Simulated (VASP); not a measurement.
# Driving VASP from ASE on GaSb, part 3 of 3

Do ASE scripts that read GaSb from different structure formats give one answer, and do several routes find one equilibrium volume? All runs use PBEsol. Left out of this account: 1 further run (self-consistent run: a reference on another mesh). The start is a computed cell from the Materials Project.

VASP 6.6.1, plane waves and PAW; the level of theory is named at each step.

So far. Step 4 (Full relaxation (PBEsol, through ASE)): It ends with forces that vanish by symmetry and a pressure of 0.01 GPa. Step 5 (Equation of state by an ASE loop (PBEsol)): The fitted volume lies +0.33 % from the relaxed one.

### 6. BFGS in ASE (PBEsol)

Level of this step: PBEsol; plane waves and PAW (Ga_d, Sb) (VASP).

Here ASE drives the relaxation and calls VASP for forces and stress at each step.

run.py reads:

```python
import numpy as np
from ase.calculators.vasp import Vasp
from ase import Atoms
from ase.optimize import BFGS
from ase.filters import FrechetCellFilter

atoms = Atoms(['Ga', 'Sb'],
              cell=[[0.0, 3.06860432, 3.06860432], [3.06860432, 0.0, 3.06860432], [3.06860432, 3.06860432, 0.0]],
              scaled_positions=[[0.0, 0.0, 0.0], [0.75, 0.75, 0.75]],
              pbc=True)

calc = Vasp(
    xc='pbesol',
    pp='PBE',
    prec='Accurate',
    encut=400,
    ediff=1e-06,
    nelm=100,
    ismear=-1,
    sigma=0.05,
    lreal=False,
    algo='Normal',
    nbands=15,
    lorbit=11,
    lwave=False,
    lcharg=False,
    kpar=2,
    isif=2,
    pp_version='64',
    setups={'Ga': '_d', 'Sb': ''},
    kpts=(11, 11, 11),
    gamma=True,
    txt='vasp.out',
)
atoms.calc = calc

BFGS(FrechetCellFilter(atoms)).run(fmax=0.02, steps=30)
print("cell (A, degrees):", np.round(atoms.cell.cellpar(), 4))
print("volume (A^3):", round(atoms.get_volume(), 4))
print("energy (eV):", round(atoms.get_potential_energy(), 6))
print("Fermi level (eV):", round(calc.get_fermi_level(), 4))
print("forces (eV/A):")
print(np.round(atoms.get_forces(), 4))
print("stress (GPa, Voigt, tension positive):", np.round(atoms.get_stress() * 160.21766, 3))
```

The projector-augmented-wave data sets are Ga_d and Sb (PBE family, release 64).

The run is started by

```
> export ASE_VASP_COMMAND="mpirun -np 2 vasp_std"
> python run.py
```

What it wrote:

```text
Step     Time          Energy          fmax
BFGS:    0 --:--:--       -8.151938        0.126817
BFGS:    1 --:--:--       -8.152387        0.102537
BFGS:    2 --:--:--       -8.152911        0.001933
cell (A, degrees): [ 4.3192  4.3192  4.3192 60.     60.     60.    ]
volume (A^3): 56.9755
energy (eV): -8.152772
Fermi level (eV): 4.8593
forces (eV/A):
[[ 0.  0.  0.]
 [-0. -0. -0.]]
stress (GPa, Voigt, tension positive): [-0.011 -0.011 -0.011 -0.     0.     0.   ]
```

Elapsed: 43 s, on 2 MPI ranks of AMD EPYC 7R43, shared host; peak memory 0.29 GiB; 82 s of CPU time.

The INCAR that ASE wrote:

```
ENCUT = 400.000000
SIGMA = 0.050000
EDIFF = 1.00e-06
ALGO = Normal
GGA = PS
PREC = Accurate
ISIF = 2
ISMEAR = -1
KPAR = 2
LORBIT = 11
NBANDS = 15
NELM = 100
LCHARG = .FALSE.
LWAVE = .FALSE.
LREAL = .FALSE.
```

ASE turned this into the KPOINTS:

```
KPOINTS created by Atomic Simulation Environment
0
Gamma
11 11 11
0 0 0
```

vasp.out (the last of its runs):

```text
[... set-up lines as in an earlier step ...]
 entering main loop
       N       E                     dE             d eps       ncg     rms          rms(c)
DAV:   1     0.730423925643E+02    0.73042E+02   -0.76390E+03  1704   0.128E+03
DAV:   2    -0.284531184282E+01   -0.75888E+02   -0.73260E+02  1946   0.269E+02
DAV:   3    -0.816289631542E+01   -0.53176E+01   -0.53045E+01  1995   0.626E+01
DAV:   4    -0.825137579599E+01   -0.88479E-01   -0.88468E-01  2060   0.915E+00
DAV:   5    -0.825367692244E+01   -0.23011E-02   -0.23011E-02  2118   0.129E+00    0.315E+00
DAV:   6    -0.817876985836E+01    0.74907E-01   -0.87780E-02  2179   0.519E+00    0.185E+00
DAV:   7    -0.815260626355E+01    0.26164E-01   -0.44616E-02  2121   0.197E+00    0.368E-01
DAV:   8    -0.815262784325E+01   -0.21580E-04   -0.48943E-03  2194   0.874E-01    0.100E-01
DAV:   9    -0.815290603638E+01   -0.27819E-03   -0.44767E-04  1911   0.174E-01    0.365E-02
DAV:  10    -0.815290115446E+01    0.48819E-05   -0.19712E-05  2245   0.404E-02    0.982E-03
DAV:  11    -0.815291063928E+01   -0.94848E-05   -0.11905E-05  1890   0.244E-02    0.429E-03
DAV:  12    -0.815291078649E+01   -0.14722E-06   -0.45722E-07  1736   0.690E-03
   1 F= -.81529108E+01 E0= -.81527724E+01  d E =-.276704E-03
```

OUTCAR, selected parts (step 6):

```text
   ENCUT  =  400.0 eV  29.40 Ry    5.42 a.u.   7.04  7.04  7.04*2*pi/ulx,y,z

   NELECT =      18.0000    total number of electrons

 E-fermi :   4.8593

 k-point     1 :       0.0000    0.0000    0.0000
  band No.  band energies     occupation
    ...
      6      -6.7588      2.00000
      7       4.7789      1.66631
      8       4.7789      1.66629
      9       4.7789      1.66629
     10       4.8027      1.51271
     11       7.5347      0.00000
     12       7.5347      0.00000
     13       7.5347      0.00000
     14      10.4099      0.00000
     15      13.3888      0.00000

  Total        0.0038655      0.0038655      0.0038655     -0.0000000     -0.0000000     -0.0000000
  in kB        0.1086986      0.1086986      0.1086986     -0.0000000     -0.0000000     -0.0000000
  external PRESSURE =       0.1086986 kB  Pullay stress =       0.0000000 kB

 POSITION                                       TOTAL-FORCE (eV/Angst)
 -----------------------------------------------------------------------------------
      0.00000      0.00000      0.00000         0.000000      0.000000      0.000000
      4.58118      4.58118      4.58118        -0.000000     -0.000000     -0.000000
 -----------------------------------------------------------------------------------
    total drift:                               -0.000001     -0.000001     -0.000001

  FREE ENERGIE OF THE ION-ELECTRON SYSTEM (eV)
  ---------------------------------------------------
  free  energy   TOTEN  =        -8.1529107865 eV

  energy  without entropy=       -8.1526340825  energy(sigma->0) =       -8.15277243

[... 5 parts as in an earlier step ...]

[... 11 further parts left out ...]
```

This step gave:

* optimizer steps: 2
* volume after bfgs: 28.49 Å³/atom

### 7. Side by side

```
                                                run  atoms      mesh  energy (eV/atom)  pressure (GPa)
               ASE, structure typed into the script      2  11×11×11          -4.07589          -0.703
ASE, structure read from a CIF with its space group      8     5×5×5          -4.07516          -0.683
```

### 8. A single point (PBEsol, through ASE), changed input

This step: PBEsol, DFT+U; plane waves and PAW (Ga_d, Sb) (VASP 6.6.1).

This run is made with a changed input; what comes of it follows.

run.py: that of step 6 with these lines changed.

```diff
@@ -3,4 +3,3 @@
 from ase import Atoms
-from ase.optimize import BFGS
-from ase.filters import FrechetCellFilter
+from ase.dft.bandgap import bandgap
 
@@ -28,2 +27,4 @@
     isif=2,
+    ldau=True,
+    ldautype=2,
     pp_version='64',
@@ -33,2 +34,3 @@
     txt='vasp.out',
+    custom={'LDAUL': '2 2 2 2 2', 'LDAUU': '4'},
 )
@@ -36,5 +38,2 @@
 
-BFGS(FrechetCellFilter(atoms)).run(fmax=0.02, steps=30)
-print("cell (A, degrees):", np.round(atoms.cell.cellpar(), 4))
-print("volume (A^3):", round(atoms.get_volume(), 4))
 print("energy (eV):", round(atoms.get_potential_energy(), 6))
@@ -44 +43,3 @@
 print("stress (GPa, Voigt, tension positive):", np.round(atoms.get_stress() * 160.21766, 3))
+gap, p1, p2 = bandgap(calc, direct=False)
+print("gap on the mesh (eV):", round(gap, 4))
```

What it wrote:

```text
1
```

It took 4 s on 2 MPI ranks.

The INCAR that ASE wrote:

```
ENCUT = 400.000000
SIGMA = 0.050000
EDIFF = 1.00e-06
ALGO = Normal
GGA = PS
PREC = Accurate
ISIF = 2
ISMEAR = -1
KPAR = 2
LDAUTYPE = 2
LORBIT = 11
NBANDS = 15
NELM = 100
LCHARG = .FALSE.
LDAU = .TRUE.
LWAVE = .FALSE.
LREAL = .FALSE.
LDAUL = 2 2 2 2 2  # <Custom ASE key>
LDAUU = 4  # <Custom ASE key>
```

ASE turned this into the KPOINTS:

```
KPOINTS created by Atomic Simulation Environment
0
Gamma
11 11 11
0 0 0
```

VASP's own log, vasp.out:

```text
[banner, memory and clock lines left out]
running    2 mpi-ranks, on    1 nodes
[...]
|                                                                             |
|               ----> ADVICE to this user running VASP <----                  |
|                                                                             |
|     You enforced a specific xc type in the INCAR file but a different       |
|     [... a line on the potential file left out ...]
|     I HOPE YOU KNOW WHAT YOU ARE DOING!                                     |
|                                                                             |

|                                                                             |
|     EEEEEEE  RRRRRR   RRRRRR   OOOOOOO  RRRRRR      ###     ###     ###     |
|     E        R     R  R     R  O     O  R     R     ###     ###     ###     |
|     E        R     R  R     R  O     O  R     R     ###     ###     ###     |
|     EEEEE    RRRRRR   RRRRRR   O     O  RRRRRR       #       #       #      |
|     E        R   R    R   R    O     O  R   R                               |
|     E        R    R   R    R   O     O  R    R      ###     ###     ###     |
|     EEEEEEE  R     R  R     R  OOOOOOO  R     R     ###     ###     ###     |
|                                                                             |
|     Error reading item LDAUU from file INCAR.                               |
|     Error code was IERR= 5 ... .                                            |
|                                                                             |
|       ---->  I REFUSE TO CONTINUE WITH THIS SICK JOB ... BYE!!! <----       |
|                                                                             |
```

The input was rejected at the start.

VASP's message: “Error reading item LDAUU from file INCAR. Error code was IERR= 5 ... .”. No number of this run is used.

The fault in the input: wrong count of Hubbard values (LDAU = true, LDAUTYPE = 2, LDAUL = "2 2 2 2 2" and LDAUU = "4"). LDAUL, LDAUU and LDAUJ need one entry a species.

### 9. Results

| Item | Value |
| --- | --- |
| energy, ASE, structure typed into the script | -4.07589 eV/atom |
| energy, ASE, structure read from a CIF with its space group | -4.07516 eV/atom |
| volume from VASP's own relaxation | 28.49 Å³/atom |
| volume from the fit of the ASE volume loop | 28.58 Å³/atom |
| volume from BFGS in ASE | 28.49 Å³/atom |

With the structure read from a CIF with its space group, ASE's run differs from the first script by +0.7 meV an atom, on the larger cell and its own mesh. The routes to the equilibrium volume agree within 0.33 %. VASP's relaxation keeps the plane waves of its start, while ASE starts VASP afresh at each cell, and a loop at fixed shape can't relax anything but the volume.

[Lines on the potential files, build, host, timing and source positions are cut from VASP's logs without a mark.]

[Logs are printed without paths, hosts, clocks, repeated set-up lines and the standing remarks that a program may print on its own settings, such as how far it seeks lower states.]

[Hosts, paths, dates, database ids (printed as entryN), source tags and the programs' standing remarks are cut or masked in the printed files.]

[A measured line is paired with the nearest computed mode of its activity, which favours agreement.]

[In band tables of VASP the shares of atoms and orbitals are scaled to a sum of 1 inside the atoms' spheres.]
